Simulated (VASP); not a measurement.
# MnSe (F-43m) in VASP: single point with PBEsol

Aim: the single point of MnSe with PBEsol.

All numbers are computed with VASP 6.6.1; they aren't measurements. Logs are shortened: lines on timing, memory, paths and dates and some standing lists are left out, and cuts for length are marked.

## (1) The cell of the first run

It takes space group F-43m (No. 216, cubic). Conventional cell: a = 5.820 Å, b = 5.820 Å, c = 5.820 Å, α = 90.00°, β = 90.00°, γ = 90.00°. Within 3.3 Å of Mn (site symmetry -43m) lie 4 Se at 2.52 Å. Se (site symmetry -43m) has 4 Mn at 2.52 Å within 3.3 Å.

## (2) Single point, PBEsol, collinear spin, ferromagnetic start

File INCAR:

```
PREC     = Accurate       # precision mode
ENCUT    = 520            # plane-wave cutoff, eV
EDIFF    = 1E-7           # SCF threshold, eV
ISMEAR   = -1             # smearing method
SIGMA    = 0.05           # smearing width, eV
LREAL    = F              # projectors in reciprocal space
LASPH    = T              # aspherical terms in the spheres
NELM     = 150            # most SCF steps
ALGO     = Normal         # electronic algorithm
ISIF     = 2              # what is computed and relaxed
LWAVE    = F              # write WAVECAR
LCHARG   = T              # write CHGCAR
ISPIN    = 2              # spin polarisation
MAGMOM   = 4 0            # initial moments
LORBIT   = 11             # projections on sites
LMAXMIX  = 4              # l up to which the mixer works
GGA      = PS             # functional
LELF     = T              # ELF
LVHAR    = T            
NBANDS   = 20             # bands
```

File KPOINTS:

```
regular mesh
0
Gamma
  7 7 7
```

File POSCAR:

```
MnSe
1.0
    0.0000000000      2.9100000000      2.9100000000
    2.9100000000      0.0000000000      2.9100000000
    2.9100000000      2.9100000000      0.0000000000
Mn Se
1 1
Direct
    0.0000000000      0.0000000000      0.0000000000
    0.2500000000      0.2500000000      0.2500000000
```

Potentials or basis: VASP PAW PBE potentials, release 64 (Mn_pv, Se).

The run is started by

```console
cat potpaw_PBE.64/Mn_pv/POTCAR potpaw_PBE.64/Se/POTCAR > POTCAR
mpirun -np 1 vasp_std > vasp.out
```

OUTCAR:

```text
PREC = Accurate
   ENCUT = 520
   EDIFF = 1E-7
   ISMEAR = -1
   LREAL = F
   LASPH = T
   NELM = 150
   ISIF = 2
   ISPIN = 2
   LORBIT = 11
   GGA = PS

 ion  position               nearest neighbor table
   1  0.000  0.000  0.000-   2 2.52   2 2.52   2 2.52   2 2.52
   2  0.250  0.250  0.250-   1 2.52   1 2.52   1 2.52   1 2.52

  LATTYP: Found a face centered cubic cell.
 ALAT       =     5.8200000000

  Lattice vectors:

 A1 = (   0.0000000000,   2.9100000000,   2.9100000000)
 A2 = (   2.9100000000,   0.0000000000,   2.9100000000)
 A3 = (   2.9100000000,   2.9100000000,   0.0000000000)

Analysis of symmetry for initial positions (statically):
=====================================================================
 Subroutine PRICEL returns:
 Original cell was already a primitive cell.

 Routine SETGRP: Setting up the symmetry group for a
 face centered cubic supercell.

 Subroutine GETGRP returns: Found 24 space group operations
 (whereof 24 operations were pure point group operations)
 out of a pool of 48 trial point group operations.

The static configuration has the point symmetry T_d .

Analysis of symmetry for dynamics (positions and initial velocities):
=====================================================================
 Subroutine PRICEL returns:
 Original cell was already a primitive cell.

 Routine SETGRP: Setting up the symmetry group for a
 face centered cubic supercell.

 Subroutine GETGRP returns: Found 24 space group operations
 (whereof 24 operations were pure point group operations)
 out of a pool of 48 trial point group operations.

The dynamic configuration has the point symmetry T_d .

Analysis of structural, dynamic, and magnetic symmetry:
=====================================================================
 Subroutine PRICEL returns:
 Original cell was already a primitive cell.

 Routine SETGRP: Setting up the symmetry group for a
 face centered cubic supercell.

 Subroutine GETGRP returns: Found 24 space group operations
 (whereof 24 operations were pure point group operations)
 out of a pool of 48 trial point group operations.

The overall configuration has the point symmetry T_d .

 Subroutine INISYM returns: Found 24 space group operations
 (whereof 24 operations are pure point group operations),
 and found     1 'primitive' translations

----------------------------------------------------------------------------------------

                                     Primitive cell

  volume of cell :      49.2843

  direct lattice vectors                    reciprocal lattice vectors
     0.000000000  2.910000000  2.910000000    -0.171821306  0.171821306  0.171821306
     2.910000000  0.000000000  2.910000000     0.171821306 -0.171821306  0.171821306
     2.910000000  2.910000000  0.000000000     0.171821306  0.171821306 -0.171821306

  length of vectors
     4.115361467  4.115361467  4.115361467     0.297603232  0.297603232  0.297603232

  position of ions in fractional coordinates (direct lattice)
     0.000000000  0.000000000  0.000000000
     0.250000000  0.250000000  0.250000000

  ion indices of the primitive-cell ions
   primitive index   ion index
                 1           1
                 2           2

----------------------------------------------------------------------------------------

 KPOINTS: regular mesh

Automatic generation of k-mesh.
 Grid dimensions read from file:
 generate k-points for:    7    7    7

 Generating k-lattice:

  Cartesian coordinates                     Fractional coordinates (reciprocal lattice)
    -0.024545901  0.024545901  0.024545901     0.142857143  0.000000000  0.000000000
     0.024545901 -0.024545901  0.024545901     0.000000000  0.142857143  0.000000000
     0.024545901  0.024545901 -0.024545901     0.000000000  0.000000000  0.142857143

  Length of vectors
     0.042514747  0.042514747  0.042514747

  Shift w.r.t. Gamma in fractional coordinates (k-lattice)
     0.000000000  0.000000000  0.000000000

 Subroutine IBZKPT returns following result:
 ===========================================

 Found     20 irreducible k-points:

 Following reciprocal coordinates:
            Coordinates               Weight
  0.000000  0.000000  0.000000      1.000000
  0.142857  0.000000  0.000000      8.000000
  0.285714  0.000000  0.000000      8.000000
  0.428571  0.000000  0.000000      8.000000
  0.142857  0.142857  0.000000      6.000000
  0.285714  0.142857  0.000000     24.000000
[... 12 lines left out ...]
 -0.428571  0.428571  0.142857     24.000000
 -0.285714  0.428571  0.142857     24.000000
   k-points           NKPTS =     20   k-points in BZ     NKDIM =     20   number of bands    NBANDS=     20
   number of dos      NEDOS =    301   number of ions     NIONS =      2
   total plane-waves  NPLWV =  32768
   dimension x,y,z NGX =    32 NGY =   32 NGZ =   32
   dimension x,y,z NGXF=    64 NGYF=   64 NGZF=   64
   ions per type =               1   1
   NGX,Y,Z   is equivalent  to a cutoff of  12.93, 12.93, 12.93 a.u.
   NGXF,Y,Z  is equivalent  to a cutoff of  25.85, 25.85, 25.85 a.u.
 SYSTEM =  unknown system
   PREC   = accura    normal or accurate (medium, high low for compatibility)
   ISTART =      0    job   : 0-new  1-cont  2-samecut
   ICHARG =      2    charge: 1-file 2-atom 10-const
   ISPIN  =      2    spin polarized calculation?
   LNONCOLLINEAR =      F non collinear calculations
   LSORBIT =      F    spin-orbit coupling
   LASPH  =      T    aspherical Exc in radial PAW
   ENCUT  =  520.0 eV  38.22 Ry    6.18 a.u.   7.65  7.65  7.65*2*pi/ulx,y,z
   NELM   =    150;   NELMIN=  2; NELMDL= -5     # of ELM steps
   EDIFF  = 0.1E-06   stopping-criterion for ELM
   LREAL  =      F    real-space projection
   EDIFFG = 0.1E-05   stopping-criterion for IOM
   NSW    =      0    number of steps for IOM
   IBRION =     -1    ionic relax: 0-MD 1-quasi-New 2-CG
   NFREE  =      0    steps in history (QN), initial steepest desc. (CG)
   ISIF   =      2    stress and relaxation
   ISYM   =      2    0-nonsym 1-usesym 2-fastsym
   POTIM  = 0.5000    time-step for ionic-motion
   TEBEG  =    0.0;   TEEND  =   0.0 temperature during run
   PSTRESS=    0.0 pullay stress
   NELECT =      19.0000    total number of electrons
   NUPDOWN=      -1.0000    fix difference up-down
   EMIN   =  10.00;   EMAX   =-10.00  energy-range for DOS
   EFERMI =   0.00;   METHOD = LEGACY
   ISMEAR =    -1;   SIGMA  =   0.05  broadening in eV -4-tet -1-fermi 0-gaus
   EFERMI_NEDOS =   21; number of points for ismear=-14 and -15
   IALGO  =     38    algorithm
   IMIX   =      4    mixing-type and parameters
     AMIX     =   0.40;   BMIX     =  1.00
     AMIX_MAG =   1.60;   BMIX_MAG =  1.00
  volume/ion in A,a.u.               =      24.64       166.29
  Fermi-wavevector in a.u.,A,eV,Ry     =   1.191488  2.251586 19.315428  1.419644
  Thomas-Fermi vector in A             =   2.327549
   LORBIT       =     11    0 simple, 1 ext, 2 COOP (PROOUT), +10 PAW based schemes
   GGA     = PS    functional components
   LHFCALC =     F    Hartree Fock is set to
   AEXX    =    0.0000 exact exchange contribution
   IVDW    =     0    specifies the selected vdW correction
   LEPSILON=     F    determine dielectric tensor
   LRPA    =     F    only Hartree local field effects (RPA)
 spin polarized calculation
  energy-cutoff  :      520.00
  volume of cell :       49.28
 maximum number of plane-waves:      1363
   NGX = 15   NGY = 15   NGZ = 15

 number of electron      19.0000013 magnetization       4.8423778

 Free energy of the ion-electron system (eV)
  ---------------------------------------------------
  ext. energy  EPLUGINS =         0.00000000
  ---------------------------------------------------
  free energy    TOTEN  =       -13.88478653 eV

  energy without entropy =      -13.87575784  energy(sigma->0) =      -13.88027218

 E-fermi :   3.6569     XC(G=0):  -9.3258

 val. band max:        3.6355830167   @ k =   0.4286   0.4286   0.0000
 cond. band min:       3.6973942923   @ k =  -0.2857   0.4286   0.1429
 fundamental gap:      0.0618112756
 Fermi energy:         3.6568659094

 spin component 1

 k-point     1 :       0.0000    0.0000    0.0000
  band No.  band energies     occupation
      1     -46.9663      1.00000
      2     -46.9663      1.00000
      3     -46.9663      1.00000
      4     -10.2912      1.00000
      5      -0.9713      1.00000
      6      -0.9713      1.00000
[... 12 lines left out ...]
     19      14.2710      0.00000
     20      15.1049      0.00000

 k-point     2 :       0.1429    0.0000    0.0000
  band No.  band energies     occupation
      1     -46.9667      1.00000
      2     -46.9663      1.00000
      3     -46.9663      1.00000
      4     -10.1859      1.00000
      5      -1.1584      1.00000
      6      -0.9280      1.00000
[... 12 lines left out ...]
     19      13.9439      0.00000
     20      15.5051      0.00000
[... 372 lines left out ...]
      2     -46.9673      1.00000
      3     -46.9670      1.00000
      4      -9.5077      1.00000
      5      -1.7659      1.00000
      6      -0.7547      1.00000
[... 12 lines left out ...]
     19      16.7361      0.00000
     20      17.4374      0.00000

 k-point    20 :      -0.2857    0.4286    0.1429
  band No.  band energies     occupation
      1     -46.9680      1.00000
      2     -46.9675      1.00000
      3     -46.9670      1.00000
      4      -9.4869      1.00000
      5      -1.4358      1.00000
      6      -1.1316      1.00000
[... 12 lines left out ...]
     19      17.4376      0.00000
     20      17.6486      0.00000
 Fermi energy:         3.6568659094

 spin component 2

 k-point     1 :       0.0000    0.0000    0.0000
  band No.  band energies     occupation
      1     -42.5006      1.00000
      2     -42.5006      1.00000
      3     -42.5006      1.00000
      4     -10.0376      1.00000
      5       0.7134      1.00000
      6       0.7134      1.00000
[... 12 lines left out ...]
     19      15.1931      0.00000
     20      15.9351      0.00000

 k-point     2 :       0.1429    0.0000    0.0000
  band No.  band energies     occupation
      1     -42.5012      1.00000
      2     -42.5007      1.00000
      3     -42.5007      1.00000
      4      -9.9395      1.00000
      5       0.2298      1.00000
      6       0.7278      1.00000
[... 12 lines left out ...]
     19      14.7497      0.00000
     20      16.5845      0.00000
[... 373 lines left out ...]
      3     -42.5017      1.00000
      4      -9.3124      1.00000
      5      -0.9323      1.00000
      6       0.1833      1.00000
[... 12 lines left out ...]
     19      17.2557      0.00000
     20      18.1373      0.00000

 k-point    20 :      -0.2857    0.4286    0.1429
  band No.  band energies     occupation
      1     -42.5033      1.00000
      2     -42.5023      1.00000
      3     -42.5017      1.00000
      4      -9.2931      1.00000
      5      -0.6066      1.00000
      6      -0.3405      1.00000
[... 12 lines left out ...]
     19      18.0901      0.00000
     20      18.3038      0.00000

------------------------ aborting loop because EDIFF is reached ----------------------------------------

  FORCE on cell =-STRESS in cart. coord.  units (eV):
  Direction    XX          YY          ZZ          XY          YZ          ZX
  --------------------------------------------------------------------------------------
  -------------------------------------------------------------------------------------
  Total       -0.1248184     -0.1248184     -0.1248184     -0.0000000     -0.0000000     -0.0000000
  in kB       -4.0577028     -4.0577028     -4.0577028     -0.0000000     -0.0000000     -0.0000000
  external PRESSURE =      -4.0577028 kB  Pullay stress =       0.0000000 kB

 VOLUME and BASIS-vectors are now :
 -----------------------------------------------------------------------------
  energy-cutoff  :      520.00
  volume of cell :       49.28
      direct lattice vectors                 reciprocal lattice vectors
     0.000000000  2.910000000  2.910000000    -0.171821306  0.171821306  0.171821306
     2.910000000  0.000000000  2.910000000     0.171821306 -0.171821306  0.171821306
     2.910000000  2.910000000  0.000000000     0.171821306  0.171821306 -0.171821306

 POSITION                                       TOTAL-FORCE (eV/Angst)
 -----------------------------------------------------------------------------------
      0.00000      0.00000      0.00000        -0.000000      0.000000      0.000000
      1.45500      1.45500      1.45500         0.000000     -0.000000     -0.000000
 -----------------------------------------------------------------------------------
    total drift:                               -0.000000     -0.000000      0.000000

  FREE ENERGIE OF THE ION-ELECTRON SYSTEM (eV)
  ---------------------------------------------------
  free  energy   TOTEN  =       -13.8847865261 eV

  energy  without entropy=      -13.8757578357  energy(sigma->0) =      -13.88027218

 total charge

# of ion       s       p       d       tot
------------------------------------------
    1        0.270   6.208   4.909  11.387
    2        1.436   2.438   0.032   3.906
--------------------------------------------------
tot          1.706   8.646   4.941  15.293

 magnetization (x)

# of ion       s       p       d       tot
------------------------------------------
    1        0.053   0.066   4.155   4.275
    2        0.010   0.045   0.021   0.075
--------------------------------------------------
tot          0.063   0.110   4.176   4.350
```

Wall time 86 s (1 thread of Intel Xeon 8259CL, shared host); peak memory 0.21 GiB.

What came out:

```yaml
Free_energy: -13.8848 eV
Pressure: -0.4 GPa
Net_moment: 4.84 μB per cell
Site_moments: Mn +4.28; Se +0.07 μB
Valence_electrons_inside_the_program's_atomic_spheres: Mn 11.39; Se 3.91
```

Levels at points of the mesh, in eV from the Fermi level:
Spin up:
```
           k point  band 9  band 10  band 11  band 12  band 13  band 14  band 15  band 16
(0.00, 0.00, 0.00)   -3.23     0.37     0.37     0.37     0.60     5.43     5.43     5.43
```
Spin down:
```
           k point  band 5  band 6  band 7  band 8  band 9  band 10
(0.00, 0.00, 0.00)   -2.94   -2.94   -2.94    0.74    0.74     1.54
```

Caveat: the PAW data sets were made with another functional, which shifts forces and pressure a little; a cell with one magnetic atom can't hold antiferromagnetic order, which such compounds often take; semilocal functionals often make such compounds metallic where correlation or magnetic order opens a gap, which also shifts bond lengths. With open d or f shells a metallic result of PBEsol can be an artefact of self-interaction; +U or a hybrid may open a gap.
